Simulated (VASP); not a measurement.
# MgRh (Pm-3m) in VASP: notebook, part 2 of 2

VASP 6.6.1.

## 3. Relaxation of cell and atoms, PBEsol

This run uses another cell than the first one, of 14.65 Å³/atom.

INCAR reads:

```
ALGO = Normal
EDIFF = 1E-7
EDIFFG = -0.001
ENCUT = 600
GGA = PS
GGA_COMPAT = F
IBRION = 2
ISIF = 3
ISMEAR = -1
LASPH = T
LCHARG = F
LREAL = F
LWAVE = F
NELM = 120
NELMIN = 4
NSW = 80
PREC = Accurate
SIGMA = 0.15
```

KPOINTS reads:

```
k-points
0
Gamma
  14 14 14
```

POSCAR reads:

```
MgRh
1.0
    3.0826534647      0.0000000000      0.0000000000
    0.0000000000      3.0826534647      0.0000000000
    0.0000000000      0.0000000000      3.0826534647
Mg Rh
1 1
Direct
    0.0000000000      0.0000000000      0.0000000000
    0.5000000000      0.5000000000      0.5000000000
```

Potentials or basis: VASP PAW PBE potentials, release 64 (Mg, Rh_pv).

The run is started by

```sh
> cat potpaw_PBE.64/Mg/POTCAR potpaw_PBE.64/Rh_pv/POTCAR > POTCAR
> mpirun -np 1 vasp_std > vasp.out
```

OUTCAR:

```text
EDIFF = 1E-7
   EDIFFG = -0.001
   ENCUT = 600
   GGA = PS
   IBRION = 2
   ISIF = 3
   ISMEAR = -1
   LASPH = T
   LREAL = F
   NELM = 120
   NELMIN = 4
   NSW = 80
   PREC = Accurate

 ion  position               nearest neighbor table
   1  0.000  0.000  0.000-   2 2.67   2 2.67   2 2.67   2 2.67   2 2.67   2 2.67   2 2.67   2 2.67

   2  0.500  0.500  0.500-   1 2.67   1 2.67   1 2.67   1 2.67   1 2.67   1 2.67   1 2.67   1 2.67

  LATTYP: Found a simple cubic cell.
 ALAT       =     3.0826534647

  Lattice vectors:

 A1 = (   3.0826534647,   0.0000000000,   0.0000000000)
 A2 = (   0.0000000000,   3.0826534647,   0.0000000000)
 A3 = (   0.0000000000,   0.0000000000,   3.0826534647)

Analysis of symmetry for initial positions (statically):
=====================================================================
 Subroutine PRICEL returns:
 Original cell was already a primitive cell.

 Routine SETGRP: Setting up the symmetry group for a
 simple cubic supercell.

 Subroutine GETGRP returns: Found 48 space group operations
 (whereof 48 operations were pure point group operations)
 out of a pool of 48 trial point group operations.

The static configuration has the point symmetry O_h .

Analysis of symmetry for dynamics (positions and initial velocities):
=====================================================================
 Subroutine PRICEL returns:
 Original cell was already a primitive cell.

 Routine SETGRP: Setting up the symmetry group for a
 simple cubic supercell.

 Subroutine GETGRP returns: Found 48 space group operations
 (whereof 48 operations were pure point group operations)
 out of a pool of 48 trial point group operations.

The dynamic configuration has the point symmetry O_h .

 Subroutine INISYM returns: Found 48 space group operations
 (whereof 48 operations are pure point group operations),
 and found     1 'primitive' translations

----------------------------------------------------------------------------------------

[... 134 lines left out ...]

 Free energy of the ion-electron system (eV)
  ---------------------------------------------------
  ext. energy  EPLUGINS =         0.00000000
  ---------------------------------------------------
  free energy    TOTEN  =       -10.68254516 eV

  energy without entropy =      -10.58111508  energy(sigma->0) =      -10.63183012

------------------------ aborting loop because EDIFF is reached ----------------------------------------

  FORCE on cell =-STRESS in cart. coord.  units (eV):
  Direction    XX          YY          ZZ          XY          YZ          ZX
  --------------------------------------------------------------------------------------
  -------------------------------------------------------------------------------------
  Total        0.0724874      0.0724874      0.0724874      0.0000000      0.0000000     -0.0000000
  in kB        3.9645958      3.9645958      3.9645958      0.0000000      0.0000000     -0.0000000
  external PRESSURE =       3.9645958 kB  Pullay stress =       0.0000000 kB
[... 59 lines left out ...]
--------------------------------------- Ionic step        3  -------------------------------------------

 number of electron      17.0000003 magnetization

 Free energy of the ion-electron system (eV)
  ---------------------------------------------------
  ext. energy  EPLUGINS =         0.00000000
  ---------------------------------------------------
  free energy    TOTEN  =       -10.68265517 eV

  energy without entropy =      -10.58079596  energy(sigma->0) =      -10.63172557

 E-fermi :   6.7888     XC(G=0): -11.8831

 val. band max:        6.7819112354   @ k =   0.4286   0.3571   0.0714
 cond. band min:       6.8093757541   @ k =   0.5000   0.4286   0.0714
 fundamental gap:      0.0274645187
 Fermi energy:         6.7888404088

 k-point     1 :       0.0000    0.0000    0.0000
  band No.  band energies     occupation
      1     -38.4160      2.00000
      2     -38.4160      2.00000
      3     -38.4160      2.00000
      4      -0.3307      2.00000
      5       3.7626      2.00000
      6       3.7626      2.00000
      7       6.5295      1.69855
      8       6.5295      1.69855
      9       6.5295      1.69855
     10      15.1269      0.00000
     11      15.1269      0.00000
     12      15.1269      0.00000
[... 331 lines left out ...]
 k-point    24 :       0.3571    0.2143    0.0000
  band No.  band energies     occupation
      1     -38.4913      2.00000
      2     -38.4469      2.00000
      3     -38.4069      2.00000
      4       2.2879      2.00000
      5       4.0345      2.00000
      6       4.7203      2.00000
      7       5.6751      1.99881
      8       5.6999      1.99859
      9       6.1975      1.96192
     10       9.7855      0.00000
     11      14.0563      0.00000
     12      16.8573      0.00000

 [... further k-points ...]

------------------------ aborting loop because EDIFF is reached ----------------------------------------

  FORCE on cell =-STRESS in cart. coord.  units (eV):
  Direction    XX          YY          ZZ          XY          YZ          ZX
  --------------------------------------------------------------------------------------
  -------------------------------------------------------------------------------------
  Total        0.0012978      0.0012978      0.0012978     -0.0000000      0.0000000     -0.0000000
  in kB        0.0707641      0.0707641      0.0707641     -0.0000000      0.0000000     -0.0000000
  external PRESSURE =       0.0707641 kB  Pullay stress =       0.0000000 kB
[... 17 lines left out ...]
  FREE ENERGIE OF THE ION-ELECTRON SYSTEM (eV)
  ---------------------------------------------------
  free  energy   TOTEN  =       -10.6826551712 eV

  energy  without entropy=      -10.5807959600  energy(sigma->0) =      -10.63172557

 reached required accuracy - stopping structural energy minimisation
```

CONTCAR:

```text
MgRh
   1.00000000000000
     3.0857744239707605    0.0000000000000000   -0.0000000000000000
     0.0000000000000000    3.0857744239707605    0.0000000000000000
    -0.0000000000000000    0.0000000000000000    3.0857744239707605
  Mg              Rh
     1     1
Direct
     0.0000000000000000    0.0000000000000000    0.0000000000000000
     0.5000000000000000    0.5000000000000000    0.5000000000000000

  0.00000000E+00  0.00000000E+00  0.00000000E+00
  0.00000000E+00  0.00000000E+00  0.00000000E+00
```

It took 88 s on 1 thread of Intel Xeon 8481C, shared host; peak memory 0.21 GiB.

Results:

```
Free energy                           : -10.6827 eV
Relaxed volume                        : 14.69 Å³/atom
Relaxed cell                          : a = 3.086 Å, b = 3.086 Å, c = 3.086 Å, α = 90.00°, β = 90.00°, γ = 90.00°
Space group after relaxing (to 0.1 Å) : Pm-3m (No. 221)
Energy gained by relaxing             : 0.1 meV/atom
Ionic steps                           : 3
Pressure after relaxing               : 0.0 GPa
Band gap on the k mesh                : zero (an odd number of electrons rules out a gap without spin polarisation)
```

Step by step:
```
step  energy change (eV)  largest force (eV/Å)  pressure (GPa)  volume (Å³)
   1              0.0000                0.0000            0.40        29.29
   2             -0.0001                0.0000           -0.26        29.45
   3             -0.0001                0.0000            0.01        29.38
```

Final structure:
```yaml
crystal:
  lattice:
    - [3.08577, 0.00000, 0.00000]
    - [0.00000, 3.08577, 0.00000]
    - [0.00000, 0.00000, 3.08577]
  atoms:
    - { symbol: Mg, position: [0.00000, 0.00000, 0.00000] }
    - { symbol: Rh, position: [0.50000, 0.50000, 0.50000] }
```

Levels at points of the mesh, in eV from the Fermi level:
```tsv
k point	band 6	band 7	band 8	band 9	band 10	band 11	band 12
(0.00, 0.00, 0.00)	-3.03	-0.26	-0.26	-0.26	8.34	8.34	8.34
(0.50, 0.00, 0.00)	-2.52	-1.32	-1.32	-0.11	1.67	9.22	11.76
(0.50, 0.50, 0.00)	-1.17	-1.17	0.63	0.64	0.64	4.56	7.43
(0.50, 0.50, 0.50)	-3.22	0.69	0.69	4.54	4.54	4.54	7.57
```

Caveat: the PAW data sets were made with another functional, which shifts forces and pressure a little. Zero-point motion and thermal expansion aren't in these numbers.

The gap in the log of VASP goes by the Fermi energy; the results here count the filled bands.